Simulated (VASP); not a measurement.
# YSe (Fm-3m) in VASP: single point with r2SCAN

Aim: the single point of YSe with r2SCAN.

Program: VASP 6.6.1. These are calculated values, not measurements. Logs are shortened: lines on timing, memory, paths and dates and some standing lists are left out, and cuts for length are marked.

### Step 1. The cell of the first run

It takes space group Fm-3m (No. 225, cubic). The conventional cell has a = 5.703 Å, b = 5.703 Å, c = 5.703 Å, α = 90.00°, β = 90.00°, γ = 90.00°. Y (site symmetry m-3m) has 6 Se at 2.85 Å within 3.8 Å. Se (site symmetry m-3m) has 6 Y at 2.85 Å within 3.8 Å.

### Step 2. Single point, r2SCAN

Input file POSCAR:

```
YSe
1.0
    0.0000000000      2.8515000000      2.8515000000
    2.8515000000      0.0000000000      2.8515000000
    2.8515000000      2.8515000000      0.0000000000
Y Se
1 1
Direct
    0.5000000000      0.5000000000      0.5000000000
    0.0000000000      0.0000000000      0.0000000000
```

Input file INCAR.step1:

```
SYSTEM = YSe
PREC     = Accurate       ! precision mode
ENCUT    = 550            ! plane-wave cutoff, eV
ISMEAR   = 1              ! smearing method
SIGMA    = 0.15           ! smearing width, eV
LREAL    = .False.        ! projectors in reciprocal space
LASPH    = .True.         ! aspherical terms in the spheres
NELM     = 120            ! most SCF steps
NBANDS   = 16             ! bands
GGA      = PE             ! functional
ALGO     = Normal         ! electronic algorithm
EDIFF    = 1E-5           ! SCF threshold, eV
LWAVE    = .True.         ! write WAVECAR
LCHARG   = .False.        ! write CHGCAR
GGA_COMPAT= .False.
```

Input file INCAR.step2:

```
SYSTEM = YSe
PREC     = Accurate       ! precision mode
ENCUT    = 550            ! plane-wave cutoff, eV
EDIFF    = 1E-6           ! SCF threshold, eV
ISMEAR   = 1              ! smearing method
SIGMA    = 0.15           ! smearing width, eV
LREAL    = .False.        ! projectors in reciprocal space
LASPH    = .True.         ! aspherical terms in the spheres
NELM     = 120            ! most SCF steps
ALGO     = Normal         ! electronic algorithm
ISIF     = 2              ! what is computed and relaxed
LWAVE    = .False.        ! write WAVECAR
LCHARG   = .False.        ! write CHGCAR
METAGGA  = R2SCAN         ! meta-GGA
LMIXTAU  = .True.       
NBANDS   = 16             ! bands
ISTART   = 1            
GGA_COMPAT= .False.
```

Input file KPOINTS:

```
Automatic mesh
0
Gamma
  6 6 6
  0 0 0
```

Potentials or basis: VASP PAW PBE potentials, release 64 (Y_sv, Se).

On the command line:

```console
> cat potpaw_PBE.64/Y_sv/POTCAR potpaw_PBE.64/Se/POTCAR > POTCAR
> cp INCAR.step1 INCAR
> mpirun -np 1 vasp_std > vasp.out
> cp INCAR.step2 INCAR
> mpirun -np 1 vasp_std > vasp.out
```

OUTCAR:

```text
SYSTEM = YSe
   PREC = Accurate
   ENCUT = 550
   EDIFF = 1E-6
   ISMEAR = 1
   LREAL = .False.
   LASPH = .True.
   NELM = 120
   ISIF = 2
   METAGGA = R2SCAN
   ISTART = 1

 ion  position               nearest neighbor table
   1  0.500  0.500  0.500-   2 2.85   2 2.85   2 2.85   2 2.85   2 2.85   2 2.85
   2  0.000  0.000  0.000-   1 2.85   1 2.85   1 2.85   1 2.85   1 2.85   1 2.85

  LATTYP: Found a face centered cubic cell.
 ALAT       =     5.7030000000

  Lattice vectors:

 A1 = (   0.0000000000,   2.8515000000,   2.8515000000)
 A2 = (   2.8515000000,   0.0000000000,   2.8515000000)
 A3 = (   2.8515000000,   2.8515000000,   0.0000000000)

Analysis of symmetry for initial positions (statically):
=====================================================================
 Subroutine PRICEL returns:
 Original cell was already a primitive cell.

 Routine SETGRP: Setting up the symmetry group for a
 face centered cubic supercell.

 Subroutine GETGRP returns: Found 48 space group operations
 (whereof 48 operations were pure point group operations)
 out of a pool of 48 trial point group operations.

The static configuration has the point symmetry O_h .

Analysis of symmetry for dynamics (positions and initial velocities):
=====================================================================
 Subroutine PRICEL returns:
 Original cell was already a primitive cell.

 Routine SETGRP: Setting up the symmetry group for a
 face centered cubic supercell.

 Subroutine GETGRP returns: Found 48 space group operations
 (whereof 48 operations were pure point group operations)
 out of a pool of 48 trial point group operations.

The dynamic configuration has the point symmetry O_h .

 Subroutine INISYM returns: Found 48 space group operations
 (whereof 48 operations are pure point group operations),
 and found     1 'primitive' translations

----------------------------------------------------------------------------------------

                                     Primitive cell

  volume of cell :      46.3714

  direct lattice vectors                    reciprocal lattice vectors
     0.000000000  2.851500000  2.851500000    -0.175346309  0.175346309  0.175346309
     2.851500000  0.000000000  2.851500000     0.175346309 -0.175346309  0.175346309
     2.851500000  2.851500000  0.000000000     0.175346309  0.175346309 -0.175346309

  length of vectors
     4.032629973  4.032629973  4.032629973     0.303708716  0.303708716  0.303708716

  position of ions in fractional coordinates (direct lattice)
     0.500000000  0.500000000  0.500000000
     0.000000000  0.000000000  0.000000000

  ion indices of the primitive-cell ions
   primitive index   ion index
                 1           1
                 2           2

----------------------------------------------------------------------------------------

 KPOINTS: Automatic mesh

Automatic generation of k-mesh.
 Grid dimensions read from file:
 generate k-points for:    6    6    6

 Generating k-lattice:

  Cartesian coordinates                     Fractional coordinates (reciprocal lattice)
    -0.029224385  0.029224385  0.029224385     0.166666667  0.000000000  0.000000000
     0.029224385 -0.029224385  0.029224385     0.000000000  0.166666667  0.000000000
     0.029224385  0.029224385 -0.029224385     0.000000000  0.000000000  0.166666667

  Length of vectors
     0.050618119  0.050618119  0.050618119

  Shift w.r.t. Gamma in fractional coordinates (k-lattice)
     0.000000000  0.000000000  0.000000000

 Subroutine IBZKPT returns following result:
 ===========================================

 Found     16 irreducible k-points:

 Following reciprocal coordinates:
            Coordinates               Weight
  0.000000  0.000000  0.000000      1.000000
  0.166667  0.000000  0.000000      8.000000
  0.333333  0.000000  0.000000      8.000000
  0.500000  0.000000  0.000000      4.000000
  0.166667  0.166667  0.000000      6.000000
  0.333333  0.166667  0.000000     24.000000
[... 8 lines left out ...]
 -0.333333  0.333333  0.166667     24.000000
 -0.333333  0.500000  0.166667     12.000000
   k-points           NKPTS =     16   k-points in BZ     NKDIM =     16   number of bands    NBANDS=     16
   number of dos      NEDOS =    301   number of ions     NIONS =      2
   total plane-waves  NPLWV =  32768
   dimension x,y,z NGX =    32 NGY =   32 NGZ =   32
   dimension x,y,z NGXF=    64 NGYF=   64 NGZF=   64
   ions per type =               1   1
   NGX,Y,Z   is equivalent  to a cutoff of  13.19, 13.19, 13.19 a.u.
   NGXF,Y,Z  is equivalent  to a cutoff of  26.38, 26.38, 26.38 a.u.
 SYSTEM =  YSe
   PREC   = accura    normal or accurate (medium, high low for compatibility)
   ISTART =      1    job   : 0-new  1-cont  2-samecut
   ICHARG =      0    charge: 1-file 2-atom 10-const
   ISPIN  =      1    spin polarized calculation?
   LNONCOLLINEAR =      F non collinear calculations
   LSORBIT =      F    spin-orbit coupling
   LASPH  =      T    aspherical Exc in radial PAW
   ENCUT  =  550.0 eV  40.42 Ry    6.36 a.u.   7.71  7.71  7.71*2*pi/ulx,y,z
   NELM   =    120;   NELMIN=  2; NELMDL=  0     # of ELM steps
   EDIFF  = 0.1E-05   stopping-criterion for ELM
   LREAL  =      F    real-space projection
   EDIFFG = 0.1E-04   stopping-criterion for IOM
   NSW    =      0    number of steps for IOM
   IBRION =     -1    ionic relax: 0-MD 1-quasi-New 2-CG
   NFREE  =      0    steps in history (QN), initial steepest desc. (CG)
   ISIF   =      2    stress and relaxation
   ISYM   =      2    0-nonsym 1-usesym 2-fastsym
   POTIM  = 0.5000    time-step for ionic-motion
   TEBEG  =    0.0;   TEEND  =   0.0 temperature during run
   PSTRESS=    0.0 pullay stress
   NELECT =      17.0000    total number of electrons
   NUPDOWN=      -1.0000    fix difference up-down
   EMIN   =  10.00;   EMAX   =-10.00  energy-range for DOS
   EFERMI =   0.00;   METHOD = LEGACY
   ISMEAR =     1;   SIGMA  =   0.15  broadening in eV -4-tet -1-fermi 0-gaus
   EFERMI_NEDOS =   21; number of points for ismear=-14 and -15
   IALGO  =     38    algorithm
   IMIX   =      4    mixing-type and parameters
     AMIX     =   0.40;   BMIX     =  1.00
     AMIX_MAG =   1.60;   BMIX_MAG =  1.00
  volume/ion in A,a.u.               =      23.19       156.46
  Fermi-wavevector in a.u.,A,eV,Ry     =   1.171677  2.214148 18.678433  1.372826
  Thomas-Fermi vector in A             =   2.308117
   LORBIT       =      0    0 simple, 1 ext, 2 COOP (PROOUT), +10 PAW based schemes
   METAGGA = R2SCAN    functional components
   LHFCALC =     F    Hartree Fock is set to
   AEXX    =    0.0000 exact exchange contribution
   IVDW    =     0    specifies the selected vdW correction
   LEPSILON=     F    determine dielectric tensor
   LRPA    =     F    only Hartree local field effects (RPA)
 non-spin polarized calculation
 Methfessel and Paxton  Order N= 1 SIGMA  =   0.15
  energy-cutoff  :      550.00
  volume of cell :       46.37
 maximum number of plane-waves:      1380
   NGX = 15   NGY = 15   NGZ = 15

 number of electron      16.9999999 magnetization

 Free energy of the ion-electron system (eV)
  ---------------------------------------------------
  ext. energy  EPLUGINS =         0.00000000
  ---------------------------------------------------
  free energy    TOTEN  =       -38.64144716 eV

  energy without entropy =      -38.64282863  energy(sigma->0) =      -38.64190765

 E-fermi :   6.4738     XC(G=0): -10.7883

 val. band max:        6.4090701305   @ k =   0.1667   0.0000   0.0000
 cond. band min:       6.6429505529   @ k =   0.1667   0.0000   0.0000
 fundamental gap:      0.2338804224
 Fermi energy:         6.4738232543

 k-point     1 :       0.0000    0.0000    0.0000
  band No.  band energies     occupation
      1     -38.9909      2.00000
      2     -18.3024      2.00000
      3     -18.3024      2.00000
      4     -18.3024      2.00000
      5      -9.7205      2.00000
      6       2.8801      2.00000
[... 8 lines left out ...]
     15      12.9242      0.00000
     16      18.6656      0.00000

 k-point     2 :       0.1667    0.0000    0.0000
  band No.  band energies     occupation
      1     -38.9862      2.00000
      2     -18.3849      2.00000
      3     -18.3069      2.00000
      4     -18.3068      2.00000
      5      -9.4589      2.00000
      6       1.5125      2.00000
[... 8 lines left out ...]
     15      13.8893      0.00000
     16      16.6016      0.00000

 k-point     3 :       0.3333    0.0000    0.0000
  band No.  band energies     occupation
      1     -38.9770      2.00000
      2     -18.5421      2.00000
      3     -18.3157      2.00000
      4     -18.3156      2.00000
      5      -8.8933      2.00000
      6      -0.2704      2.00000
[... 8 lines left out ...]
     15      14.2286      0.00000
     16      14.2539      0.00000

 k-point     4 :       0.5000    0.0000    0.0000
  band No.  band energies     occupation
      1     -38.9724      2.00000
      2     -18.6172      2.00000
      3     -18.3200      2.00000
      4     -18.3200      2.00000
      5      -8.5791      2.00000
      6      -1.0079      2.00000
[... 8 lines left out ...]
     15      12.5026      0.00000
     16      12.5026      0.00000
[... 172 lines left out ...]
 k-point    14 :       0.5000    0.3333    0.1667
  band No.  band energies     occupation
      1     -38.9709      2.00000
      2     -18.5122      2.00000
      3     -18.3973      2.00000
      4     -18.3475      2.00000
      5      -8.8793      2.00000
      6      -0.0986      2.00000
[... 8 lines left out ...]
     15      12.9097      0.00000
     16      14.2191      0.00000

 k-point    15 :      -0.3333    0.3333    0.1667
  band No.  band energies     occupation
      1     -38.9679      2.00000
      2     -18.5181      2.00000
      3     -18.4213      2.00000
      4     -18.3656      2.00000
      5      -8.7939      2.00000
      6      -0.0059      2.00000
[... 8 lines left out ...]
     15      13.9558      0.00000
     16      14.5026      0.00000

 k-point    16 :      -0.3333    0.5000    0.1667
  band No.  band energies     occupation
      1     -38.9663      2.00000
      2     -18.4870      2.00000
      3     -18.4218      2.00000
      4     -18.4057      2.00000
      5      -8.9219      2.00000
      6       0.5414      2.00000
[... 8 lines left out ...]
     15      14.0232      0.00000
     16      15.3076      0.00000

------------------------ aborting loop because EDIFF is reached ----------------------------------------

  FORCE on cell =-STRESS in cart. coord.  units (eV):
  Direction    XX          YY          ZZ          XY          YZ          ZX
  --------------------------------------------------------------------------------------
  -------------------------------------------------------------------------------------
  Total        0.7519842      0.7519842      0.7519842      0.0000000      0.0000000     -0.0000000
  in kB       25.9817970     25.9817970     25.9817970      0.0000000      0.0000000     -0.0000000
  external PRESSURE =      25.9817970 kB  Pullay stress =       0.0000000 kB

 VOLUME and BASIS-vectors are now :
 -----------------------------------------------------------------------------
  energy-cutoff  :      550.00
  volume of cell :       46.37
      direct lattice vectors                 reciprocal lattice vectors
     0.000000000  2.851500000  2.851500000    -0.175346309  0.175346309  0.175346309
     2.851500000  0.000000000  2.851500000     0.175346309 -0.175346309  0.175346309
     2.851500000  2.851500000  0.000000000     0.175346309  0.175346309 -0.175346309

 POSITION                                       TOTAL-FORCE (eV/Angst)
 -----------------------------------------------------------------------------------
      2.85150      2.85150      2.85150         0.000000      0.000000      0.000000
      0.00000      0.00000      0.00000        -0.000000     -0.000000     -0.000000
 -----------------------------------------------------------------------------------
    total drift:                                0.000000     -0.000000      0.000000

  FREE ENERGIE OF THE ION-ELECTRON SYSTEM (eV)
  ---------------------------------------------------
  free  energy   TOTEN  =       -38.6414471553 eV

  energy  without entropy=      -38.6428286282  energy(sigma->0) =      -38.64190765
```

Run time: 53 s. Hardware: 1 thread of Intel Xeon Platinum 8375C at 2.90GHz (Ice Lake), shared host; peak memory 0.2 GiB.

Results:

- Free energy: -38.6414 eV
- Pressure: 2.6 GPa
- Band gap on the k mesh: zero (an odd number of electrons rules out a gap without spin polarisation)

Caveat: the PAW data sets were made with another functional, which shifts forces and pressure a little.
